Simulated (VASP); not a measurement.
# LiBe (P2_1/m) in VASP: single point with PBEsol

Aim: the single point of LiBe with PBEsol.

All numbers are computed with VASP 6.6.1; they aren't measurements. Logs are shortened: lines on timing, memory, paths and dates and some standing lists are left out, and cuts for length are marked.

## (1) The cell of the first run

Symmetry: P2_1/m, No. 11, monoclinic system. The conventional cell has a = 2.286 Å, b = 3.573 Å, c = 5.601 Å, α = 90.00°, β = 91.25°, γ = 90.00°. Li (site symmetry m) has 6 Li at 2.29 to 2.80 Å and 5 Be at 2.32 to 2.61 Å within 3.0 Å. Within 3.0 Å of Be (site symmetry m) lie 6 Be at 2.27 to 2.29 Å and 5 Li at 2.32 to 2.61 Å.

## (2) Single point, PBEsol

File INCAR:

```
SYSTEM = LiBe
  PREC = Accurate
  ENCUT = 520
  EDIFF = 1E-6
  ISMEAR = 0
  SIGMA = 0.02
  LREAL = .FALSE.
  LASPH = .TRUE.
  NELM = 80
  ALGO = Normal
  ISIF = 2
  LWAVE = .FALSE.
  LCHARG = .FALSE.
  GGA = PS
  NBANDS = 13
```

File KPOINTS:

```
regular mesh
0
G
  9 6 4
  0 0 0
```

File POSCAR:

```
LiBe
1.0
    2.2851273564      0.0000000000      0.0572068271
    0.0000000000      3.5728564402      0.0000000000
   -0.2624677701      0.0000000000      5.5946749192
Li Be
2 2
Direct
    0.7422380936      0.2500000000      0.1591155269
    0.2577619064      0.7500000000      0.8408844731
    0.7524054864      0.2500000000      0.5726925233
    0.2475945136      0.7500000000      0.4273074767
```

Potentials or basis: VASP PAW PBE potentials, release 64 (Li_sv, Be).

Started as:

```bash
$ cat potpaw_PBE.64/Li_sv/POTCAR potpaw_PBE.64/Be/POTCAR > POTCAR
$ mpirun -np 1 vasp_std > vasp.out
```

OUTCAR:

```text
SYSTEM = LiBe
   PREC = Accurate
   ENCUT = 520
   EDIFF = 1E-6
   ISMEAR = 0
   LREAL = .FALSE.
   LASPH = .TRUE.
   NELM = 80
   ISIF = 2
   GGA = PS

 ion  position               nearest neighbor table
   1  0.742  0.250  0.159-   3 2.32
   2  0.258  0.750  0.841-   4 2.32
   3  0.752  0.250  0.573-   4 2.27   4 2.27   4 2.28   4 2.28   1 2.32
   4  0.248  0.750  0.427-   3 2.27   3 2.27   3 2.28   3 2.28   2 2.32

  LATTYP: Found a simple monoclinic cell.
 ALAT       =     2.2858433140
 B/A-ratio  =     1.5630364594
 C/A-ratio  =     2.4502240327
 COS(beta)  =    -0.0218485571

  Lattice vectors:

 A1 = (   2.2851273564,   0.0000000000,   0.0572068271)
 A2 = (   0.0000000000,   3.5728564402,   0.0000000000)
 A3 = (  -0.2624677701,   0.0000000000,   5.5946749192)

Analysis of symmetry for initial positions (statically):
=====================================================================
 Subroutine PRICEL returns:
 Original cell was already a primitive cell.

 Routine SETGRP: Setting up the symmetry group for a
 simple monoclinic supercell.

 Subroutine GETGRP returns: Found  4 space group operations
 (whereof  2 operations were pure point group operations)
 out of a pool of  4 trial point group operations.

The static configuration has the point symmetry S_2 .
 The point group associated with its full space group is C_2h.

Analysis of symmetry for dynamics (positions and initial velocities):
=====================================================================
 Subroutine PRICEL returns:
 Original cell was already a primitive cell.

 Routine SETGRP: Setting up the symmetry group for a
 simple monoclinic supercell.

 Subroutine GETGRP returns: Found  4 space group operations
 (whereof  2 operations were pure point group operations)
 out of a pool of  4 trial point group operations.

The dynamic configuration has the point symmetry S_2 .
 The point group associated with its full space group is C_2h.

 Subroutine INISYM returns: Found  4 space group operations
 (whereof  2 operations are pure point group operations),
 and found     1 'primitive' translations

----------------------------------------------------------------------------------------

                                     Primitive cell

  volume of cell :      45.7310

  direct lattice vectors                    reciprocal lattice vectors
     2.285127356  0.000000000  0.057206827     0.437099015  0.000000000  0.020506000
     0.000000000  3.572856440  0.000000000     0.000000000  0.279888100  0.000000000
    -0.262467770  0.000000000  5.594674919    -0.004469437  0.000000000  0.178531717

  length of vectors
     2.285843314  3.572856440  5.600828223     0.437579758  0.279888100  0.178587653

  position of ions in fractional coordinates (direct lattice)
     0.742238094  0.250000000  0.159115527
     0.257761906  0.750000000  0.840884473
     0.752405486  0.250000000  0.572692523
     0.247594514  0.750000000  0.427307477

  ion indices of the primitive-cell ions
   primitive index   ion index
                 1           1
                 2           2
                 3           3
                 4           4

----------------------------------------------------------------------------------------

 KPOINTS: regular mesh

Automatic generation of k-mesh.
 Grid dimensions read from file:
 generate k-points for:    9    6    4

 Generating k-lattice:

  Cartesian coordinates                     Fractional coordinates (reciprocal lattice)
     0.048566557  0.000000000  0.002278444     0.111111111  0.000000000  0.000000000
     0.000000000  0.046648017  0.000000000     0.000000000  0.166666667  0.000000000
    -0.001117359  0.000000000  0.044632929     0.000000000  0.000000000  0.250000000

  Length of vectors
     0.048619973  0.046648017  0.044646913

  Shift w.r.t. Gamma in fractional coordinates (k-lattice)
     0.000000000  0.000000000  0.000000000

 Subroutine IBZKPT returns following result:
 ===========================================

 Found     76 irreducible k-points:

 Following reciprocal coordinates:
            Coordinates               Weight
  0.000000  0.000000  0.000000      1.000000
  0.111111  0.000000 -0.000000      2.000000
  0.222222  0.000000  0.000000      2.000000
  0.333333  0.000000  0.000000      2.000000
  0.444444  0.000000  0.000000      2.000000
  0.000000  0.166667  0.000000      2.000000
[... 16 lines left out ...]
  0.222222  0.000000  0.250000      2.000000
  0.333333  0.000000  0.250000      2.000000
 [... further k-points ...]
   k-points           NKPTS =     76   k-points in BZ     NKDIM =     76   number of bands    NBANDS=     13
   number of dos      NEDOS =    301   number of ions     NIONS =      4
   total plane-waves  NPLWV =  21168
   dimension x,y,z NGX =    18 NGY =   28 NGZ =   42
   dimension x,y,z NGXF=    36 NGYF=   56 NGZF=   84
   ions per type =               2   2
   NGX,Y,Z   is equivalent  to a cutoff of  13.09, 13.03, 12.47 a.u.
   NGXF,Y,Z  is equivalent  to a cutoff of  26.18, 26.06, 24.93 a.u.
 SYSTEM =  LiBe
   PREC   = accura    normal or accurate (medium, high low for compatibility)
   ISTART =      0    job   : 0-new  1-cont  2-samecut
   ICHARG =      2    charge: 1-file 2-atom 10-const
   ISPIN  =      1    spin polarized calculation?
   LNONCOLLINEAR =      F non collinear calculations
   LSORBIT =      F    spin-orbit coupling
   LASPH  =      T    aspherical Exc in radial PAW
   ENCUT  =  520.0 eV  38.22 Ry    6.18 a.u.   4.25  6.64 10.41*2*pi/ulx,y,z
   NELM   =     80;   NELMIN=  2; NELMDL= -5     # of ELM steps
   EDIFF  = 0.1E-05   stopping-criterion for ELM
   LREAL  =      F    real-space projection
   EDIFFG = 0.1E-04   stopping-criterion for IOM
   NSW    =      0    number of steps for IOM
   IBRION =     -1    ionic relax: 0-MD 1-quasi-New 2-CG
   NFREE  =      0    steps in history (QN), initial steepest desc. (CG)
   ISIF   =      2    stress and relaxation
   ISYM   =      2    0-nonsym 1-usesym 2-fastsym
   POTIM  = 0.5000    time-step for ionic-motion
   TEBEG  =    0.0;   TEEND  =   0.0 temperature during run
   PSTRESS=    0.0 pullay stress
   NELECT =      10.0000    total number of electrons
   NUPDOWN=      -1.0000    fix difference up-down
   EMIN   =  10.00;   EMAX   =-10.00  energy-range for DOS
   EFERMI =   0.00;   METHOD = LEGACY
   ISMEAR =     0;   SIGMA  =   0.02  broadening in eV -4-tet -1-fermi 0-gaus
   EFERMI_NEDOS =   21; number of points for ismear=-14 and -15
   IALGO  =     38    algorithm
   IMIX   =      4    mixing-type and parameters
     AMIX     =   0.40;   BMIX     =  1.00
     AMIX_MAG =   1.60;   BMIX_MAG =  1.00
  volume/ion in A,a.u.               =      11.43        77.15
  Fermi-wavevector in a.u.,A,eV,Ry     =   0.986290  1.863818 13.235312  0.972768
  Thomas-Fermi vector in A             =   2.117660
   LORBIT       =      0    0 simple, 1 ext, 2 COOP (PROOUT), +10 PAW based schemes
   GGA     = PS    functional components
   LHFCALC =     F    Hartree Fock is set to
   AEXX    =    0.0000 exact exchange contribution
   IVDW    =     0    specifies the selected vdW correction
   LEPSILON=     F    determine dielectric tensor
   LRPA    =     F    only Hartree local field effects (RPA)
 non-spin polarized calculation
 Gauss-broadening in eV      SIGMA  =   0.02
  energy-cutoff  :      520.00
  volume of cell :       45.73
 maximum number of plane-waves:      1247
 NGX is ok and might be reduce to    18
   NGX =  9   NGY = 13   NGZ = 21

 number of electron      10.0000007 magnetization

 Free energy of the ion-electron system (eV)
  ---------------------------------------------------
  ext. energy  EPLUGINS =         0.00000000
  ---------------------------------------------------
  free energy    TOTEN  =       -11.27631769 eV

  energy without entropy =      -11.27615124  energy(sigma->0) =      -11.27623446

 E-fermi :   3.2194     XC(G=0):  -8.9161

 val. band max:        3.1529884548   @ k =   0.3333   0.0000   0.0000
 cond. band min:       3.2289640986   @ k =  -0.2222   0.3333   0.2500
 fundamental gap:      0.0759756438
 Fermi energy:         3.2194253890

 k-point     1 :       0.0000    0.0000    0.0000
  band No.  band energies     occupation
      1     -42.3908      2.00000
      2     -42.3510      2.00000
      3      -4.4303      2.00000
      4       0.0445      2.00000
      5       0.9341      2.00000
      6       2.4866      2.00000
      7       7.7174      0.00000
      8       8.9765      0.00000
      9       9.1941      0.00000
     10       9.6378      0.00000
     11      13.4353      0.00000
     12      13.7583      0.00000
     13      15.1569      0.00000

 k-point     2 :       0.1111    0.0000   -0.0000
  band No.  band energies     occupation
      1     -42.3759      2.00000
      2     -42.3385      2.00000
      3      -4.1741      2.00000
      4       0.3289      2.00000
      5       1.2033      2.00000
      6       2.8299      2.00000
      7       7.7329      0.00000
      8       9.3088      0.00000
      9       9.5412      0.00000
     10       9.9388      0.00000
     11      12.6896      0.00000
     12      13.5180      0.00000
     13      13.5785      0.00000

 k-point     3 :       0.2222    0.0000    0.0000
  band No.  band energies     occupation
      1     -42.3378      2.00000
      2     -42.3071      2.00000
      3      -3.4067      2.00000
      4       1.1577      2.00000
      5       1.9832      2.00000
      6       3.8573      0.00000
      7       6.9940      0.00000
      8      10.2990      0.00000
      9      10.5635      0.00000
     10      10.7204      0.00000
     11      10.8412      0.00000
     12      12.6788      0.00000
     13      12.8878      0.00000

 k-point     4 :       0.3333    0.0000    0.0000
  band No.  band energies     occupation
      1     -42.2928      2.00000
      2     -42.2725      2.00000
      3      -2.1313      2.00000
      4       2.4080      2.00000
      5       3.1530      2.00000
      6       4.6103      0.00000
      7       5.5587      0.00000
      8      10.8463      0.00000
      9      11.0220      0.00000
     10      11.3585      0.00000
     11      11.8491      0.00000
     12      12.0805      0.00000
     13      12.1395      0.00000

 k-point     5 :       0.4444    0.0000    0.0000
  band No.  band energies     occupation
      1     -42.2606      2.00000
      2     -42.2525      2.00000
      3      -0.3585      2.00000
      4       1.8610      2.00000
      5       3.8684      0.00000
      6       4.2904      0.00000
      7       7.9062      0.00000
      8       9.2131      0.00000
      9       9.5591      0.00000
     10      10.7785      0.00000
     11      12.1464      0.00000
     12      12.9523      0.00000
     13      14.0595      0.00000
[... 257 lines left out ...]
 k-point    22 :       0.1111    0.0000    0.2500
  band No.  band energies     occupation
      1     -42.3759      2.00000
      2     -42.3386      2.00000
      3      -4.1304      2.00000
      4      -0.4990      2.00000
      5       2.6185      2.00000
      6       2.9150      2.00000
      7       7.2756      0.00000
      8       7.7384      0.00000
      9       8.5750      0.00000
     10      11.8872      0.00000
     11      12.5567      0.00000
     12      13.8639      0.00000
     13      14.3141      0.00000

 k-point    23 :       0.2222    0.0000    0.2500
  band No.  band energies     occupation
      1     -42.3377      2.00000
      2     -42.3072      2.00000
      3      -3.3562      2.00000
      4       0.2708      2.00000
      5       3.4897      0.00000
      6       3.9441      0.00000
      7       7.0639      0.00000
      8       8.4025      0.00000
      9       8.7390      0.00000
     10      11.1845      0.00000
     11      12.2400      0.00000
     12      12.9020      0.00000
     13      14.1982      0.00000

 k-point    24 :       0.3333    0.0000    0.2500
  band No.  band energies     occupation
      1     -42.2927      2.00000
      2     -42.2726      2.00000
      3      -2.0729      2.00000
      4       1.5118      2.00000
      5       4.2088      0.00000
      6       5.1071      0.00000
      7       5.6455      0.00000
      8       8.9904      0.00000
      9      10.3832      0.00000
     10      10.3867      0.00000
     11      12.0230      0.00000
     12      13.2643      0.00000
     13      13.8247      0.00000

 [... further k-points ...]

------------------------ aborting loop because EDIFF is reached ----------------------------------------

  FORCE on cell =-STRESS in cart. coord.  units (eV):
  Direction    XX          YY          ZZ          XY          YZ          ZX
  --------------------------------------------------------------------------------------
  -------------------------------------------------------------------------------------
  Total       -0.0012866      0.0227011      0.0130556      0.0000000      0.0000000      0.0016257
  in kB       -0.0450765      0.7953282      0.4574011      0.0000000      0.0000000      0.0569568
  external PRESSURE =       0.4025509 kB  Pullay stress =       0.0000000 kB

 VOLUME and BASIS-vectors are now :
 -----------------------------------------------------------------------------
  energy-cutoff  :      520.00
  volume of cell :       45.73
      direct lattice vectors                 reciprocal lattice vectors
     2.285127356  0.000000000  0.057206827     0.437099015  0.000000000  0.020506000
     0.000000000  3.572856440  0.000000000     0.000000000  0.279888100  0.000000000
    -0.262467770  0.000000000  5.594674919    -0.004469437  0.000000000  0.178531717

 POSITION                                       TOTAL-FORCE (eV/Angst)
 -----------------------------------------------------------------------------------
      1.65435      0.89321      0.93266        -0.000917      0.000000     -0.007650
      0.36831      2.67964      4.71922         0.000917      0.000000      0.007650
      1.56903      0.89321      3.24707         0.001401      0.000000      0.007351
      0.45363      2.67964      2.40481        -0.001401      0.000000     -0.007351
 -----------------------------------------------------------------------------------
    total drift:                                0.000000     -0.000000      0.000000

  FREE ENERGIE OF THE ION-ELECTRON SYSTEM (eV)
  ---------------------------------------------------
  free  energy   TOTEN  =       -11.2763176861 eV

  energy  without entropy=      -11.2761512376  energy(sigma->0) =      -11.27623446
```

Wall time 28 s (1 thread of AMD EPYC 7R43 (Zen 3), shared host); peak memory 0.14 GiB.

Results:

| Quantity | Value |
| --- | --- |
| Free energy | -11.2763 eV |
| Largest force | 0.008 eV/Å |
| Band gap on the k mesh | zero (band 5 reaches 6.34 eV, above the bottom of band 6 at 0.76 eV) |

Forces in eV/Å, atoms in the order of the input:
```
Li  -0.001  0.000 -0.008
Li   0.001  0.000  0.008
Be   0.001  0.000  0.007
Be  -0.001  0.000 -0.007
```

Caveat: the cutoff is under 1.25 times the usual one of these potentials, so pressure, stress and relaxed cells hold a basis-set (Pulay) error; the PAW data sets were made with another functional, which shifts forces and pressure a little.
